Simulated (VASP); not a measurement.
# LuRu3C (Pm-3m) in VASP: single point with r2SCAN

Aim: the single point of LuRu3C with r2SCAN.

Program: VASP 6.6.1. These are calculated values, not measurements. Logs are shortened: lines on timing, memory, paths and dates and some standing lists are left out, and cuts for length are marked.

### 1 Starting point

Symmetry: Pm-3m, No. 221, cubic system. Conventional cell: a = 4.102 Å, b = 4.102 Å, c = 4.102 Å, α = 90.00°, β = 90.00°, γ = 90.00°. Lu (site symmetry m-3m) is surrounded by 12 Ru at 2.90 Å. Ru (site symmetry 4/mmm) is surrounded by 2 C at 2.05 Å. C (site symmetry m-3m) is surrounded by 6 Ru at 2.05 Å.

The cell comes from a database or a generator and needn't be the stable form of this composition.

### 2 Single point, r2SCAN

POSCAR

```
LuRu3C
1.0
    4.1024540000      0.0000000000      0.0000000000
    0.0000000000      4.1024540000      0.0000000000
    0.0000000000      0.0000000000      4.1024540000
Lu Ru C
1 3 1
Direct
    0.5000000000      0.5000000000      0.5000000000
    0.5000000000      0.0000000000      0.0000000000
    0.0000000000      0.5000000000      0.0000000000
    0.0000000000      0.0000000000      0.5000000000
    0.0000000000      0.0000000000      0.0000000000
```

INCAR.step1

```
SYSTEM = LuRu3C
PREC = Accurate ; ENCUT = 520
ISMEAR = 1 ; SIGMA = 0.1
LREAL = .FALSE. ; LASPH = .TRUE.
NELM = 100 ; NBANDS = 44
GGA = PE ; ALGO = Normal
EDIFF = 1E-4 ; LWAVE = .TRUE.
LCHARG = .FALSE.
```

INCAR.step2

```
SYSTEM = LuRu3C
PREC = Accurate ; ENCUT = 520
EDIFF = 1E-6 ; ISMEAR = 1
SIGMA = 0.1 ; LREAL = .FALSE.
LASPH = .TRUE. ; NELM = 100
ALGO = Normal ; ISIF = 2
LWAVE = .FALSE. ; LCHARG = .FALSE.
METAGGA = R2SCAN ; LMIXTAU = .TRUE.
NBANDS = 44 ; ISTART = 1
```

KPOINTS

```
regular mesh
0
G
  6 6 6
  0 0 0
```

Potentials or basis: VASP PAW PBE potentials, release 64 (Lu, Ru_pv, C).

The run is started by

```console
$ cat potpaw_PBE.64/Lu/POTCAR potpaw_PBE.64/Ru_pv/POTCAR potpaw_PBE.64/C/POTCAR > POTCAR
$ cp INCAR.step1 INCAR
$ mpirun -np 1 vasp_std > vasp.out
$ cp INCAR.step2 INCAR
$ mpirun -np 1 vasp_std > vasp.out
```

OUTCAR:

```text
SYSTEM = LuRu3C
   PREC = Accurate
   ENCUT = 520
   EDIFF = 1E-6
   ISMEAR = 1
   LREAL = .FALSE.
   LASPH = .TRUE.
   NELM = 100
   ISIF = 2
   METAGGA = R2SCAN
   ISTART = 1

 ion  position               nearest neighbor table
   1  0.500  0.500  0.500-   2 2.90   3 2.90   4 2.90   2 2.90   3 2.90   2 2.90   4 2.90   2 2.90
                             3 2.90   4 2.90   3 2.90   4 2.90
   2  0.500  0.000  0.000-   5 2.05   5 2.05   4 2.90   1 2.90   1 2.90   4 2.90   1 2.90   3 2.90
                             1 2.90   3 2.90   4 2.90   3 2.90   4 2.90   3 2.90
   3  0.000  0.500  0.000-   5 2.05   5 2.05   4 2.90   1 2.90   1 2.90   4 2.90   2 2.90   4 2.90
                             2 2.90   4 2.90   1 2.90   2 2.90   1 2.90   2 2.90
   4  0.000  0.000  0.500-   5 2.05   5 2.05   3 2.90   1 2.90   2 2.90   3 2.90   2 2.90   1 2.90
                             3 2.90   3 2.90   1 2.90   2 2.90   2 2.90   1 2.90
   5  0.000  0.000  0.000-   2 2.05   3 2.05   4 2.05   4 2.05   3 2.05   2 2.05

  LATTYP: Found a simple cubic cell.
 ALAT       =     4.1024540000

  Lattice vectors:

 A1 = (   4.1024540000,   0.0000000000,   0.0000000000)
 A2 = (   0.0000000000,   4.1024540000,   0.0000000000)
 A3 = (   0.0000000000,   0.0000000000,   4.1024540000)

Analysis of symmetry for initial positions (statically):
=====================================================================
 Subroutine PRICEL returns:
 Original cell was already a primitive cell.

 Routine SETGRP: Setting up the symmetry group for a
 simple cubic supercell.

 Subroutine GETGRP returns: Found 48 space group operations
 (whereof 48 operations were pure point group operations)
 out of a pool of 48 trial point group operations.

The static configuration has the point symmetry O_h .

Analysis of symmetry for dynamics (positions and initial velocities):
=====================================================================
 Subroutine PRICEL returns:
 Original cell was already a primitive cell.

 Routine SETGRP: Setting up the symmetry group for a
 simple cubic supercell.

 Subroutine GETGRP returns: Found 48 space group operations
 (whereof 48 operations were pure point group operations)
 out of a pool of 48 trial point group operations.

The dynamic configuration has the point symmetry O_h .

 Subroutine INISYM returns: Found 48 space group operations
 (whereof 48 operations are pure point group operations),
 and found     1 'primitive' translations

----------------------------------------------------------------------------------------

                                     Primitive cell

  volume of cell :      69.0448

  direct lattice vectors                    reciprocal lattice vectors
     4.102454000  0.000000000  0.000000000     0.243756542  0.000000000  0.000000000
     0.000000000  4.102454000  0.000000000     0.000000000  0.243756542  0.000000000
     0.000000000  0.000000000  4.102454000     0.000000000  0.000000000  0.243756542

  length of vectors
     4.102454000  4.102454000  4.102454000     0.243756542  0.243756542  0.243756542

  position of ions in fractional coordinates (direct lattice)
     0.500000000  0.500000000  0.500000000
     0.500000000  0.000000000  0.000000000
     0.000000000  0.500000000  0.000000000
     0.000000000  0.000000000  0.500000000
     0.000000000  0.000000000  0.000000000

  ion indices of the primitive-cell ions
   primitive index   ion index
                 1           1
                 2           2
                 3           3
                 4           4
                 5           5

----------------------------------------------------------------------------------------

 KPOINTS: regular mesh

Automatic generation of k-mesh.
 Grid dimensions read from file:
 generate k-points for:    6    6    6

 Generating k-lattice:

  Cartesian coordinates                     Fractional coordinates (reciprocal lattice)
     0.040626090  0.000000000  0.000000000     0.166666667  0.000000000  0.000000000
     0.000000000  0.040626090  0.000000000     0.000000000  0.166666667  0.000000000
     0.000000000  0.000000000  0.040626090     0.000000000  0.000000000  0.166666667

  Length of vectors
     0.040626090  0.040626090  0.040626090

  Shift w.r.t. Gamma in fractional coordinates (k-lattice)
     0.000000000  0.000000000  0.000000000

 Subroutine IBZKPT returns following result:
 ===========================================

 Found     20 irreducible k-points:

 Following reciprocal coordinates:
            Coordinates               Weight
  0.000000  0.000000  0.000000      1.000000
  0.166667  0.000000  0.000000      6.000000
  0.333333  0.000000  0.000000      6.000000
  0.500000  0.000000  0.000000      3.000000
  0.166667  0.166667  0.000000     12.000000
  0.333333  0.166667  0.000000     24.000000
[... 12 lines left out ...]
  0.500000  0.500000  0.333333      6.000000
  0.500000  0.500000  0.500000      1.000000
   k-points           NKPTS =     20   k-points in BZ     NKDIM =     20   number of bands    NBANDS=     44
   number of dos      NEDOS =    301   number of ions     NIONS =      5
   total plane-waves  NPLWV =  32768
   dimension x,y,z NGX =    32 NGY =   32 NGZ =   32
   dimension x,y,z NGXF=    64 NGYF=   64 NGZF=   64
   ions per type =               1   3   1
   NGX,Y,Z   is equivalent  to a cutoff of  12.97, 12.97, 12.97 a.u.
   NGXF,Y,Z  is equivalent  to a cutoff of  25.94, 25.94, 25.94 a.u.
 SYSTEM =  LuRu3C
   PREC   = accura    normal or accurate (medium, high low for compatibility)
   ISTART =      1    job   : 0-new  1-cont  2-samecut
   ICHARG =      0    charge: 1-file 2-atom 10-const
   ISPIN  =      1    spin polarized calculation?
   LNONCOLLINEAR =      F non collinear calculations
   LSORBIT =      F    spin-orbit coupling
   LASPH  =      T    aspherical Exc in radial PAW
   ENCUT  =  520.0 eV  38.22 Ry    6.18 a.u.   7.63  7.63  7.63*2*pi/ulx,y,z
   NELM   =    100;   NELMIN=  2; NELMDL=  0     # of ELM steps
   EDIFF  = 0.1E-05   stopping-criterion for ELM
   LREAL  =      F    real-space projection
   EDIFFG = 0.1E-04   stopping-criterion for IOM
   NSW    =      0    number of steps for IOM
   IBRION =     -1    ionic relax: 0-MD 1-quasi-New 2-CG
   NFREE  =      0    steps in history (QN), initial steepest desc. (CG)
   ISIF   =      2    stress and relaxation
   ISYM   =      2    0-nonsym 1-usesym 2-fastsym
   POTIM  = 0.5000    time-step for ionic-motion
   TEBEG  =    0.0;   TEEND  =   0.0 temperature during run
   PSTRESS=    0.0 pullay stress
   NELECT =      71.0000    total number of electrons
   NUPDOWN=      -1.0000    fix difference up-down
   EMIN   =  10.00;   EMAX   =-10.00  energy-range for DOS
   EFERMI =   0.00;   METHOD = LEGACY
   ISMEAR =     1;   SIGMA  =   0.10  broadening in eV -4-tet -1-fermi 0-gaus
   EFERMI_NEDOS =   21; number of points for ismear=-14 and -15
   IALGO  =     38    algorithm
   IMIX   =      4    mixing-type and parameters
     AMIX     =   0.40;   BMIX     =  1.00
     AMIX_MAG =   1.60;   BMIX_MAG =  1.00
  volume/ion in A,a.u.               =      13.81        93.19
  Fermi-wavevector in a.u.,A,eV,Ry     =   1.652408  3.122598 37.150047  2.730451
  Thomas-Fermi vector in A             =   2.741022
   LORBIT       =      0    0 simple, 1 ext, 2 COOP (PROOUT), +10 PAW based schemes
   METAGGA = R2SCAN    functional components
   LHFCALC =     F    Hartree Fock is set to
   AEXX    =    0.0000 exact exchange contribution
   IVDW    =     0    specifies the selected vdW correction
   LEPSILON=     F    determine dielectric tensor
   LRPA    =     F    only Hartree local field effects (RPA)
 non-spin polarized calculation
 Methfessel and Paxton  Order N= 1 SIGMA  =   0.10
  energy-cutoff  :      520.00
  volume of cell :       69.04
 maximum number of plane-waves:      1881
 NGX is ok and might be reduce to    32
   NGX = 15   NGY = 15   NGZ = 15

 number of electron      71.0000042 magnetization

 Free energy of the ion-electron system (eV)
  ---------------------------------------------------
  ext. energy  EPLUGINS =         0.00000000
  ---------------------------------------------------
  free energy    TOTEN  =      -125.68933911 eV

  energy without entropy =     -125.68971263  energy(sigma->0) =     -125.68946362

 E-fermi :   8.7156     XC(G=0): -14.5103

 val. band max:        8.7126132012   @ k =   0.5000   0.5000   0.3333
 cond. band min:       8.7619816962   @ k =   0.1667   0.0000   0.0000
 fundamental gap:      0.0493684950
 Fermi energy:         8.7156342809

 k-point     1 :       0.0000    0.0000    0.0000
  band No.  band energies     occupation
      1     -47.6754      2.00000
      2     -35.3540      2.00000
      3     -35.3540      2.00000
      4     -35.3540      2.00000
      5     -34.7243      2.00000
      6     -34.7243      2.00000
[... 36 lines left out ...]
     43      15.7819      0.00000
     44      15.7819      0.00000

 k-point     2 :       0.1667    0.0000    0.0000
  band No.  band energies     occupation
      1     -47.6754      2.00000
      2     -35.3464      2.00000
      3     -35.3464      2.00000
      4     -35.3409      2.00000
      5     -34.7380      2.00000
      6     -34.7316      2.00000
[... 36 lines left out ...]
     43      14.3979      0.00000
     44      15.3099      0.00000

 k-point     3 :       0.3333    0.0000    0.0000
  band No.  band energies     occupation
      1     -47.6755      2.00000
      2     -35.3306      2.00000
      3     -35.3306      2.00000
      4     -35.3124      2.00000
      5     -34.7710      2.00000
      6     -34.7481      2.00000
[... 36 lines left out ...]
     43      14.0525      0.00000
     44      15.0009      0.00000

 k-point     4 :       0.5000    0.0000    0.0000
  band No.  band energies     occupation
      1     -47.6756      2.00000
      2     -35.3224      2.00000
      3     -35.3224      2.00000
      4     -35.2969      2.00000
      5     -34.7888      2.00000
      6     -34.7568      2.00000
[... 694 lines left out ...]
     43      15.4749      0.00000
     44      15.9226      0.00000

 k-point    19 :       0.5000    0.5000    0.3333
  band No.  band energies     occupation
      1     -47.6734      2.00000
      2     -35.6359      2.00000
      3     -35.1369      2.00000
      4     -35.1034      2.00000
      5     -34.9202      2.00000
      6     -34.9000      2.00000
[... 36 lines left out ...]
     43      15.5058      0.00000
     44      16.2900      0.00000

 k-point    20 :       0.5000    0.5000    0.5000
  band No.  band energies     occupation
      1     -47.6729      2.00000
      2     -35.6685      2.00000
      3     -35.1033      2.00000
      4     -35.1033      2.00000
      5     -34.9219      2.00000
      6     -34.9219      2.00000
[... 36 lines left out ...]
     43      15.9077      0.00000
     44      15.9077      0.00000

------------------------ aborting loop because EDIFF is reached ----------------------------------------

  FORCE on cell =-STRESS in cart. coord.  units (eV):
  Direction    XX          YY          ZZ          XY          YZ          ZX
  --------------------------------------------------------------------------------------
  -------------------------------------------------------------------------------------
  Total        0.7163603      0.7163603      0.7163603      0.0000000      0.0000000     -0.0000000
  in kB       16.6230594     16.6230594     16.6230594      0.0000000      0.0000000     -0.0000000
  external PRESSURE =      16.6230594 kB  Pullay stress =       0.0000000 kB

 VOLUME and BASIS-vectors are now :
 -----------------------------------------------------------------------------
  energy-cutoff  :      520.00
  volume of cell :       69.04
      direct lattice vectors                 reciprocal lattice vectors
     4.102454000  0.000000000  0.000000000     0.243756542  0.000000000  0.000000000
     0.000000000  4.102454000  0.000000000     0.000000000  0.243756542  0.000000000
     0.000000000  0.000000000  4.102454000     0.000000000  0.000000000  0.243756542

 POSITION                                       TOTAL-FORCE (eV/Angst)
 -----------------------------------------------------------------------------------
      2.05123      2.05123      2.05123         0.000000      0.000000      0.000000
      2.05123      0.00000      0.00000         0.000000      0.000000      0.000000
      0.00000      2.05123      0.00000         0.000000      0.000000      0.000000
      0.00000      0.00000      2.05123         0.000000      0.000000      0.000000
      0.00000      0.00000      0.00000         0.000000      0.000000      0.000000
 -----------------------------------------------------------------------------------
    total drift:                                0.000000      0.000000     -0.000000

  FREE ENERGIE OF THE ION-ELECTRON SYSTEM (eV)
  ---------------------------------------------------
  free  energy   TOTEN  =      -125.6893391104 eV

  energy  without entropy=     -125.6897126266  energy(sigma->0) =     -125.68946362
```

Wall time 3.2 min (1 thread of Intel Xeon Platinum 8259CL at 2.50GHz (Skylake/Cascade Lake), shared host); peak memory 0.23 GiB.

What came out:

- Free energy: -125.6893 eV
- Pressure: 1.7 GPa
- Band gap on the k mesh: none (metal or under the smearing width)

Levels at points of the mesh, in eV from the Fermi level:
| k point | band 33 | band 34 | band 35 | band 36 | band 37 | band 38 |
| --- | --- | --- | --- | --- | --- | --- |
| (0.00, 0.00, 0.00) | -1.30 | -0.47 | -0.47 | 1.51 | 1.60 | 1.60 |
| (0.50, 0.00, 0.00) | -0.57 | -0.47 | -0.47 | 0.14 | 1.60 | 1.89 |
| (0.50, 0.50, 0.00) | -1.84 | -0.76 | -0.31 | -0.25 | -0.05 | 2.68 |
| (0.50, 0.50, 0.50) | -0.67 | 1.34 | 1.34 | 1.34 | 1.62 | 1.62 |

Caveat: the PAW data sets were made with another functional, which shifts forces and pressure a little.
